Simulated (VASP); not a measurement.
# LaSi3Ir (I4mm) in VASP: single point with PBEsol

Aim: the single point of LaSi3Ir with PBEsol.

Program: VASP 6.6.1. These are calculated values, not measurements. Logs are shortened: lines on timing, memory, paths and dates and some standing lists are left out, and cuts for length are marked.

## (1) The cell of the first run

Symmetry: I4mm, No. 107, tetragonal system. The conventional cell has a = 4.255 Å, b = 4.255 Å, c = 9.809 Å, α = 90.00°, β = 90.00°, γ = 90.00°. Within 4.3 Å of La (site symmetry 4mm) lie 13 Si at 3.13 to 4.05 Å and 5 Ir at 3.37 to 3.39 Å and 4 La at 4.26 Å. Within 3.2 Å of Si (site symmetry 2mm) lie 2 Ir at 2.38 Å and 6 Si at 2.59 to 3.01 Å and 2 La at 3.15 Å. Si (site symmetry 4mm) has 1 Ir at 2.37 Å and 4 Si at 2.59 Å and 4 La at 3.13 Å within 3.2 Å. Within 3.1 Å of Ir (site symmetry 4mm) lie 5 Si at 2.37 to 2.38 Å.

## (2) Single point, PBEsol

Contents of INCAR:

```
SYSTEM = LaSi3Ir
ALGO = Normal
EDIFF = 1E-6
ENCUT = 500
GGA = PS
GGA_COMPAT = .FALSE.
ISIF = 2
ISMEAR = 0
LASPH = .TRUE.
LCHARG = .FALSE.
LMAXMIX = 6
LREAL = .FALSE.
LWAVE = .FALSE.
NBANDS = 24
NELM = 200
PREC = Accurate
SIGMA = 0.05
```

Contents of KPOINTS:

```
k-points
0
G
  10 10 10
  0 0 0
```

Contents of POSCAR:

```
LaSi3Ir
1.0
   -2.1277211030      2.1277211030      4.9043475824
    2.1277211030     -2.1277211030      4.9043475824
    2.1277211030      2.1277211030     -4.9043475824
La Si Ir
1 3 1
Direct
   -0.0011704260     -0.0011704260      0.0000000000
    0.7623912426      0.2623912426      0.5000000000
    0.2623912426      0.7623912426      0.5000000000
    0.4122141615      0.4122141615      0.0000000000
    0.6536737793      0.6536737793      0.0000000000
```

Potentials or basis: VASP PAW PBE potentials, release 64 (La, Si, Ir).

Launch:

```bash
> cat potpaw_PBE.64/La/POTCAR potpaw_PBE.64/Si/POTCAR potpaw_PBE.64/Ir/POTCAR > POTCAR
> mpirun -np 1 vasp_std > vasp.out
```

OUTCAR:

```text
SYSTEM = LaSi3Ir
   EDIFF = 1E-6
   ENCUT = 500
   GGA = PS
   ISIF = 2
   ISMEAR = 0
   LASPH = .TRUE.
   LREAL = .FALSE.
   NELM = 200
   PREC = Accurate

 ion  position               nearest neighbor table
   1  0.999  0.999  0.000-   4 3.13   4 3.13   4 3.13   4 3.13   3 3.15   2 3.15   3 3.15   2 3.15
                             3 3.35   2 3.35   2 3.35   3 3.35   5 3.37   5 3.37   5 3.37   5 3.37
   2  0.762  0.262  0.500-   5 2.38   5 2.38   4 2.59   4 2.59   3 3.01   3 3.01   3 3.01   3 3.01
                             1 3.15   1 3.15   1 3.35   1 3.35
   3  0.262  0.762  0.500-   5 2.38   5 2.38   4 2.59   4 2.59   2 3.01   2 3.01   2 3.01   2 3.01
                             1 3.15   1 3.15   1 3.35   1 3.35
   4  0.412  0.412  0.000-   5 2.37   3 2.59   2 2.59   3 2.59   2 2.59   1 3.13   1 3.13   1 3.13
                             1 3.13
   5  0.654  0.654  0.000-   4 2.37   2 2.38   3 2.38   2 2.38   3 2.38   1 3.37   1 3.37   1 3.37
                             1 3.37   1 3.39

  LATTYP: Found a body centered tetragonal cell.
 ALAT       =     4.2554422060
 C/A-ratio  =     2.3049767075

  Lattice vectors:

 A1 = (  -2.1277211030,   2.1277211030,   4.9043475824)
 A2 = (   2.1277211030,  -2.1277211030,   4.9043475824)
 A3 = (   2.1277211030,   2.1277211030,  -4.9043475824)

Analysis of symmetry for initial positions (statically):
=====================================================================
 Subroutine PRICEL returns:
 Original cell was already a primitive cell.

 Routine SETGRP: Setting up the symmetry group for a
 body centered tetragonal supercell.

 Subroutine GETGRP returns: Found  8 space group operations
 (whereof  8 operations were pure point group operations)
 out of a pool of 16 trial point group operations.

The static configuration has the point symmetry C_4v.

Analysis of symmetry for dynamics (positions and initial velocities):
=====================================================================
 Subroutine PRICEL returns:
 Original cell was already a primitive cell.

 Routine SETGRP: Setting up the symmetry group for a
 body centered tetragonal supercell.

 Subroutine GETGRP returns: Found  8 space group operations
 (whereof  8 operations were pure point group operations)
 out of a pool of 16 trial point group operations.

The dynamic configuration has the point symmetry C_4v.

 Subroutine INISYM returns: Found  8 space group operations
 (whereof  8 operations are pure point group operations),
 and found     1 'primitive' translations

----------------------------------------------------------------------------------------

                                     Primitive cell

[... 102 lines left out ...]
   ISIF   =      2    stress and relaxation
   ISYM   =      2    0-nonsym 1-usesym 2-fastsym
   POTIM  = 0.5000    time-step for ionic-motion
   TEBEG  =    0.0;   TEEND  =   0.0 temperature during run
   PSTRESS=    0.0 pullay stress
   NELECT =      32.0000    total number of electrons
   NUPDOWN=      -1.0000    fix difference up-down
   EMIN   =  10.00;   EMAX   =-10.00  energy-range for DOS
   EFERMI =   0.00;   METHOD = LEGACY
   ISMEAR =     0;   SIGMA  =   0.05  broadening in eV -4-tet -1-fermi 0-gaus
   EFERMI_NEDOS =   21; number of points for ismear=-14 and -15
   IALGO  =     38    algorithm
   IMIX   =      4    mixing-type and parameters
     AMIX     =   0.40;   BMIX     =  1.00
     AMIX_MAG =   1.60;   BMIX_MAG =  1.00
  volume/ion in A,a.u.               =      17.76       119.87
  Fermi-wavevector in a.u.,A,eV,Ry     =   1.164934  2.201406 18.464071  1.357071
  Thomas-Fermi vector in A             =   2.301466
   LORBIT       =      0    0 simple, 1 ext, 2 COOP (PROOUT), +10 PAW based schemes
   GGA     = PS    functional components
   LHFCALC =     F    Hartree Fock is set to
   AEXX    =    0.0000 exact exchange contribution
   IVDW    =     0    specifies the selected vdW correction
   LEPSILON=     F    determine dielectric tensor
   LRPA    =     F    only Hartree local field effects (RPA)
 non-spin polarized calculation
 Gauss-broadening in eV      SIGMA  =   0.05
  energy-cutoff  :      500.00
  volume of cell :       88.81
 maximum number of plane-waves:      2270
 NGX is ok and might be reduce to    42
   NGX = 21   NGY = 21   NGZ = 21

 number of electron      32.0000000 magnetization

 Free energy of the ion-electron system (eV)
  ---------------------------------------------------
  ext. energy  EPLUGINS =         0.00000000
  ---------------------------------------------------
  free energy    TOTEN  =       -37.00674666 eV

  energy without entropy =      -37.00405341  energy(sigma->0) =      -37.00540004

 E-fermi :   9.6183     XC(G=0): -11.3596

 val. band max:        9.6079893953   @ k =   0.5000   0.0000  -0.0000
 cond. band min:       9.6309475559   @ k =  -0.1000  -0.2000   0.1000
 fundamental gap:      0.0229581606
 Fermi energy:         9.6182750921

 k-point     1 :       0.0000    0.0000    0.0000
  band No.  band energies     occupation
      1     -22.6368      2.00000
      2      -6.6666      2.00000
      3      -6.3824      2.00000
      4      -6.3824      2.00000
      5      -2.3251      2.00000
      6       2.8216      2.00000
[... 637 lines left out ...]
     23      12.3015      0.00000
     24      12.5543      0.00000

 [... further k-points ...]

------------------------ aborting loop because EDIFF is reached ----------------------------------------

  FORCE on cell =-STRESS in cart. coord.  units (eV):
  Direction    XX          YY          ZZ          XY          YZ          ZX
  --------------------------------------------------------------------------------------
  -------------------------------------------------------------------------------------
  Total        0.1087804      0.1087804      0.1157384      0.0000000     -0.0000000      0.0000000
  in kB        1.9624130      1.9624130      2.0879376      0.0000000     -0.0000000      0.0000000
  external PRESSURE =       2.0042546 kB  Pullay stress =       0.0000000 kB

 VOLUME and BASIS-vectors are now :
 -----------------------------------------------------------------------------
  energy-cutoff  :      500.00
  volume of cell :       88.81
      direct lattice vectors                 reciprocal lattice vectors
    -2.127721103  2.127721103  4.904347582     0.000000000  0.234993204  0.101950360
     2.127721103 -2.127721103  4.904347582     0.234993204  0.000000000  0.101950360
     2.127721103  2.127721103 -4.904347582     0.234993204  0.234993204  0.000000000

 POSITION                                       TOTAL-FORCE (eV/Angst)
 -----------------------------------------------------------------------------------
      0.00000      0.00000      9.79721        -0.000000     -0.000000      0.004838
      0.00000      2.12772      2.57372        -0.000000      0.000000      0.023696
      2.12772      0.00000      2.57372         0.000000     -0.000000      0.023696
      0.00000      0.00000      4.04328        -0.000000     -0.000000     -0.018527
      0.00000      0.00000      6.41169         0.000000      0.000000     -0.033703
 -----------------------------------------------------------------------------------
    total drift:                               -0.000000     -0.000000      0.000900

  FREE ENERGIE OF THE ION-ELECTRON SYSTEM (eV)
  ---------------------------------------------------
  free  energy   TOTEN  =       -37.0067466568 eV

  energy  without entropy=      -37.0040534135  energy(sigma->0) =      -37.00540004
```

stdout:

```text
POSCAR found type information on POSCAR LaSiIr
 POSCAR found :  3 types and       5 ions
 scaLAPACK will be used
 -----------------------------------------------------------------------------
|                                                                             |
|                                                                             |
|     You enforced a specific xc type in the INCAR file but a different       |
|     I HOPE YOU KNOW WHAT YOU ARE DOING!                                     |
|                                                                             |
 -----------------------------------------------------------------------------

 LDA part: xc-table for (Slater+PW92), standard interpolation
 POSCAR, INCAR and KPOINTS ok, starting setup
 FFT: planning ... GRIDC
 FFT: planning ... GRID_SOFT
 FFT: planning ... GRID
 WAVECAR not read
 entering main loop
```

It took 7.2 min on 1 thread of Intel Xeon 8481C, shared host; peak memory 0.45 GiB.

Results:

| Item | Value |
| --- | --- |
| Free energy | -37.0067 eV |
| Pressure | 0.2 GPa |
| Largest force | 0.034 eV/Å |
| Band gap on the k mesh | zero (bands 16 and 17 overlap by 1.66 eV) |

Forces in eV/Å, atoms in the order of the input:
```
La   0.000  0.000  0.005
Si   0.000  0.000  0.024
Si   0.000  0.000  0.024
Si   0.000  0.000 -0.019
Ir   0.000  0.000 -0.034
```

Caveat: the PAW data sets were made with another functional, which shifts forces and pressure a little; spin-orbit coupling is left out, which moves the levels of the heavy elements.

The gap in the log of VASP goes by the Fermi energy; the results here count the filled bands.